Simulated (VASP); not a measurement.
# Cs3AsI6 (Fm-3m) in VASP: single point with PBEsol+D3(BJ)

Aim: the single point of Cs3AsI6 with PBEsol+D3(BJ).

Everything below comes from runs of VASP 6.6.1. Logs are shortened: lines on timing, memory, paths and dates and some standing lists are left out, and cuts for length are marked.

### 1 The cell of the first run

The structure is cubic, space group Fm-3m (No. 225). The conventional cell has a = 12.993 Å, b = 12.993 Å, c = 12.993 Å, α = 90.00°, β = 90.00°, γ = 90.00°. Cs (site symmetry m-3m) has 6 I at 3.62 Å within 4.8 Å. Within 3.8 Å of As (site symmetry m-3m) lie 6 I at 2.88 Å. I (site symmetry 4mm) has 1 As at 2.88 Å and 1 Cs at 3.62 Å within 3.8 Å.

### 2 Single point, PBEsol+D3(BJ)

Contents of INCAR:

```
PREC = Accurate
ENCUT = 520
EDIFF = 1E-6
ISMEAR = 0
SIGMA = 0.01
LREAL = False
LASPH = True
NELM = 80
ALGO = Normal
ISIF = 2
LWAVE = False
LCHARG = True
GGA = PS
IVDW = 12
LELF = True
LVHAR = True
NBANDS = 48
```

Contents of KPOINTS:

```
Automatic mesh
0
Gamma
  3 3 3
```

Contents of POSCAR:

```
Cs3AsI6
1.0
    0.0000000000      6.4965880000      6.4965880000
    6.4965880000      0.0000000000      6.4965880000
    6.4965880000      6.4965880000      0.0000000000
Cs As I
3 1 6
Direct
    0.7500000000      0.7500000000      0.7500000000
    0.2500000000      0.2500000000      0.2500000000
    0.5000000000      0.5000000000      0.5000000000
    0.0000000000      0.0000000000      0.0000000000
    0.7782680000      0.2217320000      0.2217320000
    0.2217320000      0.2217320000      0.7782680000
    0.2217320000      0.7782680000      0.7782680000
    0.2217320000      0.7782680000      0.2217320000
    0.7782680000      0.2217320000      0.7782680000
    0.7782680000      0.7782680000      0.2217320000
```

Potentials or basis: VASP PAW PBE potentials, release 64 (Cs_sv, As, I).

Launch:

```
cat potpaw_PBE.64/Cs_sv/POTCAR potpaw_PBE.64/As/POTCAR potpaw_PBE.64/I/POTCAR > POTCAR
mpirun -np 1 vasp_std > vasp.out
```

OUTCAR:

```text
PREC = Accurate
   ENCUT = 520
   EDIFF = 1E-6
   ISMEAR = 0
   LREAL = False
   LASPH = True
   NELM = 80
   ISIF = 2
   GGA = PS
   IVDW = 12
 IVDW          = 12

 ion  position               nearest neighbor table
   1  0.750  0.750  0.750-
   2  0.250  0.250  0.250-
   3  0.500  0.500  0.500-
   4  0.000  0.000  0.000-   5 2.88   6 2.88   7 2.88   8 2.88   9 2.88  10 2.88
   5  0.778  0.222  0.222-   4 2.88
   6  0.222  0.222  0.778-   4 2.88
   7  0.222  0.778  0.778-   4 2.88
   8  0.222  0.778  0.222-   4 2.88
   9  0.778  0.222  0.778-   4 2.88
  10  0.778  0.778  0.222-   4 2.88

  LATTYP: Found a face centered cubic cell.
 ALAT       =    12.9931760000

  Lattice vectors:

 A1 = (   0.0000000000,   6.4965880000,   6.4965880000)
 A2 = (   6.4965880000,   0.0000000000,   6.4965880000)
 A3 = (   6.4965880000,   6.4965880000,   0.0000000000)

Analysis of symmetry for initial positions (statically):
=====================================================================
 Subroutine PRICEL returns:
 Original cell was already a primitive cell.

 Routine SETGRP: Setting up the symmetry group for a
 face centered cubic supercell.

 Subroutine GETGRP returns: Found 48 space group operations
 (whereof 48 operations were pure point group operations)
 out of a pool of 48 trial point group operations.

The static configuration has the point symmetry O_h .

Analysis of symmetry for dynamics (positions and initial velocities):
=====================================================================
 Subroutine PRICEL returns:
 Original cell was already a primitive cell.

 Routine SETGRP: Setting up the symmetry group for a
 face centered cubic supercell.

 Subroutine GETGRP returns: Found 48 space group operations
 (whereof 48 operations were pure point group operations)
 out of a pool of 48 trial point group operations.

The dynamic configuration has the point symmetry O_h .

 Subroutine INISYM returns: Found 48 space group operations
 (whereof 48 operations are pure point group operations),
 and found     1 'primitive' translations

----------------------------------------------------------------------------------------

                                     Primitive cell

  volume of cell :     548.3855

  direct lattice vectors                    reciprocal lattice vectors
     0.000000000  6.496588000  6.496588000    -0.076963477  0.076963477  0.076963477
     6.496588000  0.000000000  6.496588000     0.076963477 -0.076963477  0.076963477
     6.496588000  6.496588000  0.000000000     0.076963477  0.076963477 -0.076963477

  length of vectors
     9.187562859  9.187562859  9.187562859     0.133304652  0.133304652  0.133304652

  position of ions in fractional coordinates (direct lattice)
     0.750000000  0.750000000  0.750000000
     0.250000000  0.250000000  0.250000000
     0.500000000  0.500000000  0.500000000
     0.000000000  0.000000000  0.000000000
     0.778268000  0.221732000  0.221732000
     0.221732000  0.221732000  0.778268000
     0.221732000  0.778268000  0.778268000
     0.221732000  0.778268000  0.221732000
     0.778268000  0.221732000  0.778268000
     0.778268000  0.778268000  0.221732000

  ion indices of the primitive-cell ions
   primitive index   ion index
                 1           1
                 2           2
                 3           3
                 4           4
                 5           5
                 6           6
                 7           7
                 8           8
                 9           9
                10          10

----------------------------------------------------------------------------------------

 KPOINTS: Automatic mesh

Automatic generation of k-mesh.
 Grid dimensions read from file:
 generate k-points for:    3    3    3

 Generating k-lattice:

  Cartesian coordinates                     Fractional coordinates (reciprocal lattice)
    -0.025654492  0.025654492  0.025654492     0.333333333  0.000000000  0.000000000
     0.025654492 -0.025654492  0.025654492     0.000000000  0.333333333  0.000000000
     0.025654492  0.025654492 -0.025654492     0.000000000  0.000000000  0.333333333

  Length of vectors
     0.044434884  0.044434884  0.044434884

  Shift w.r.t. Gamma in fractional coordinates (k-lattice)
     0.000000000  0.000000000  0.000000000

 Subroutine IBZKPT returns following result:
 ===========================================

 Found      4 irreducible k-points:

 Following reciprocal coordinates:
            Coordinates               Weight
  0.000000  0.000000  0.000000      1.000000
  0.333333  0.000000  0.000000      8.000000
  0.333333  0.333333  0.000000      6.000000
 -0.333333  0.333333  0.000000     12.000000
   k-points           NKPTS =      4   k-points in BZ     NKDIM =      4   number of bands    NBANDS=     48
   number of dos      NEDOS =    301   number of ions     NIONS =     10
   total plane-waves  NPLWV = 343000
   dimension x,y,z NGX =    70 NGY =   70 NGZ =   70
   dimension x,y,z NGXF=   140 NGYF=  140 NGZF=  140
   ions per type =               3   1   6
   NGX,Y,Z   is equivalent  to a cutoff of  12.67, 12.67, 12.67 a.u.
   NGXF,Y,Z  is equivalent  to a cutoff of  25.33, 25.33, 25.33 a.u.
 SYSTEM =  unknown system
   PREC   = accura    normal or accurate (medium, high low for compatibility)
   ISTART =      0    job   : 0-new  1-cont  2-samecut
   ICHARG =      2    charge: 1-file 2-atom 10-const
   ISPIN  =      1    spin polarized calculation?
   LNONCOLLINEAR =      F non collinear calculations
   LSORBIT =      F    spin-orbit coupling
   LASPH  =      T    aspherical Exc in radial PAW
   ENCUT  =  520.0 eV  38.22 Ry    6.18 a.u.  17.08 17.08 17.08*2*pi/ulx,y,z
   NELM   =     80;   NELMIN=  2; NELMDL= -5     # of ELM steps
   EDIFF  = 0.1E-05   stopping-criterion for ELM
   LREAL  =      F    real-space projection
   EDIFFG = 0.1E-04   stopping-criterion for IOM
   NSW    =      0    number of steps for IOM
   IBRION =     -1    ionic relax: 0-MD 1-quasi-New 2-CG
   NFREE  =      0    steps in history (QN), initial steepest desc. (CG)
   ISIF   =      2    stress and relaxation
   ISYM   =      2    0-nonsym 1-usesym 2-fastsym
   POTIM  = 0.5000    time-step for ionic-motion
   TEBEG  =    0.0;   TEEND  =   0.0 temperature during run
   PSTRESS=    0.0 pullay stress
   NELECT =      74.0000    total number of electrons
   NUPDOWN=      -1.0000    fix difference up-down
   EMIN   =  10.00;   EMAX   =-10.00  energy-range for DOS
   EFERMI =   0.00;   METHOD = LEGACY
   ISMEAR =     0;   SIGMA  =   0.01  broadening in eV -4-tet -1-fermi 0-gaus
   EFERMI_NEDOS =   21; number of points for ismear=-14 and -15
   IALGO  =     38    algorithm
   IMIX   =      4    mixing-type and parameters
     AMIX     =   0.40;   BMIX     =  1.00
     AMIX_MAG =   1.60;   BMIX_MAG =  1.00
  volume/ion in A,a.u.               =      54.84       370.07
  Fermi-wavevector in a.u.,A,eV,Ry     =   0.839699  1.586800  9.593382  0.705094
  Thomas-Fermi vector in A             =   1.953960
   LORBIT       =      0    0 simple, 1 ext, 2 COOP (PROOUT), +10 PAW based schemes
   GGA     = PS    functional components
   LHFCALC =     F    Hartree Fock is set to
   AEXX    =    0.0000 exact exchange contribution
   IVDW    =    12    specifies the selected vdW correction
   LEPSILON=     F    determine dielectric tensor
   LRPA    =     F    only Hartree local field effects (RPA)
 non-spin polarized calculation
 Gauss-broadening in eV      SIGMA  =   0.01
  energy-cutoff  :      520.00
  volume of cell :      548.39
 maximum number of plane-waves:     14809
 NGX is ok and might be reduce to    70
   NGX = 35   NGY = 35   NGZ = 35

 number of electron      73.9999990 magnetization

 Free energy of the ion-electron system (eV)
  ---------------------------------------------------
  ext. energy  EPLUGINS =         0.00000000
  ---------------------------------------------------
  free energy    TOTEN  =       -27.84249728 eV

  energy without entropy =      -27.84249728  energy(sigma->0) =      -27.84249728

 E-fermi :   0.1321     XC(G=0):  -7.0214

 val. band max:        0.0216131554   @ k =   0.0000   0.0000   0.0000
 cond. band min:       2.4517896011   @ k =   0.3333   0.0000   0.0000
 fundamental gap:      2.4301764458
 Fermi energy:         0.1320545223

 k-point     1 :       0.0000    0.0000    0.0000
  band No.  band energies     occupation
      1     -20.9414      2.00000
      2     -20.9410      2.00000
      3     -20.4106      2.00000
      4     -12.1379      2.00000
      5     -11.0605      2.00000
      6     -11.0605      2.00000
[... 40 lines left out ...]
     47       4.7574      0.00000
     48       5.3255      0.00000

 k-point     2 :       0.3333    0.0000    0.0000
  band No.  band energies     occupation
      1     -20.9413      2.00000
      2     -20.9411      2.00000
      3     -20.4106      2.00000
      4     -12.1394      2.00000
      5     -11.0555      2.00000
      6     -11.0366      2.00000
[... 40 lines left out ...]
     47       5.2945      0.00000
     48       5.5493      0.00000

 k-point     3 :       0.3333    0.3333    0.0000
  band No.  band energies     occupation
      1     -20.9413      2.00000
      2     -20.9411      2.00000
      3     -20.4106      2.00000
      4     -12.1338      2.00000
      5     -11.0635      2.00000
      6     -11.0635      2.00000
[... 40 lines left out ...]
     47       5.4231      0.00000
     48       5.5424      0.00000

 k-point     4 :      -0.3333    0.3333    0.0000
  band No.  band energies     occupation
      1     -20.9412      2.00000
      2     -20.9412      2.00000
      3     -20.4106      2.00000
      4     -12.1343      2.00000
      5     -11.0642      2.00000
      6     -11.0504      2.00000
[... 40 lines left out ...]
     47       5.5877      0.00000
     48       5.7142      0.00000

------------------------ aborting loop because EDIFF is reached ----------------------------------------

 Edisp (eV)   -2.18503

 E8    (eV) :    -1.5599

  FORCE on cell =-STRESS in cart. coord.  units (eV):
  Direction    XX          YY          ZZ          XY          YZ          ZX
  --------------------------------------------------------------------------------------
  -------------------------------------------------------------------------------------
  Total      -5.04407    -5.04407    -5.04407     0.00000     0.00000     0.00000
  in kB     -14.73687   -14.73687   -14.73687     0.00000     0.00000     0.00000
  external pressure =      -14.74 kB  Pullay stress =        0.00 kB

 VOLUME and BASIS-vectors are now :
 -----------------------------------------------------------------------------
  energy-cutoff  :      520.00
  volume of cell :      548.39
      direct lattice vectors                 reciprocal lattice vectors
     0.000000000  6.496588000  6.496588000    -0.076963477  0.076963477  0.076963477
     6.496588000  0.000000000  6.496588000     0.076963477 -0.076963477  0.076963477
     6.496588000  6.496588000  0.000000000     0.076963477  0.076963477 -0.076963477

 POSITION                                       TOTAL-FORCE (eV/Angst)
 -----------------------------------------------------------------------------------
      9.74488      9.74488      9.74488         0.000000      0.000000      0.000000
      3.24829      3.24829      3.24829         0.000000     -0.000000      0.000000
      6.49659      6.49659      6.49659        -0.000000      0.000000      0.000000
      0.00000      0.00000      0.00000        -0.000000      0.000000      0.000000
      2.88100      6.49659      6.49659        -0.130076      0.000000      0.000000
      6.49659      6.49659      2.88100        -0.000000      0.000000     -0.130076
     10.11217      6.49659      6.49659         0.130076      0.000000      0.000000
      6.49659      2.88100      6.49659        -0.000000     -0.130076      0.000000
      6.49659     10.11217      6.49659        -0.000000      0.130076      0.000000
      6.49659      6.49659     10.11217        -0.000000      0.000000      0.130076
 -----------------------------------------------------------------------------------
    total drift:                                0.000000      0.000000      0.000000

  FREE ENERGIE OF THE ION-ELECTRON SYSTEM (eV)
  ---------------------------------------------------
  free  energy   TOTEN  =       -30.0275318452 eV

  energy  without entropy=      -30.0275318452  energy(sigma->0) =      -30.02753185
```

Run time: 3.6 min. Hardware: 1 thread of AMD EPYC 7R43 (Zen 3), shared host; peak memory 0.67 GiB.

Results:

```yaml
Free_energy: -30.0275 eV
Pressure: -1.5 GPa
Largest_force: 0.130 eV/Å
Band_gap_on_the_k_mesh: 2.43 eV (least direct gap 2.52 eV)
Dispersion_energy_per_atom: -0.219 eV
```

Forces on the atoms (eV/Å):
```
Cs   0.000  0.000  0.000
Cs   0.000  0.000  0.000
Cs   0.000  0.000  0.000
As   0.000  0.000  0.000
I   -0.130  0.000  0.000
I    0.000  0.000 -0.130
I    0.130  0.000  0.000
I    0.000 -0.130  0.000
I    0.000  0.130  0.000
I    0.000  0.000  0.130
```

Caveat: three body term missing; the PAW data sets were made with another functional, which shifts forces and pressure a little; spin-orbit coupling is left out, which moves the levels of the heavy elements; an odd mesh through Γ misses points on the zone boundary, where band edges can lie.
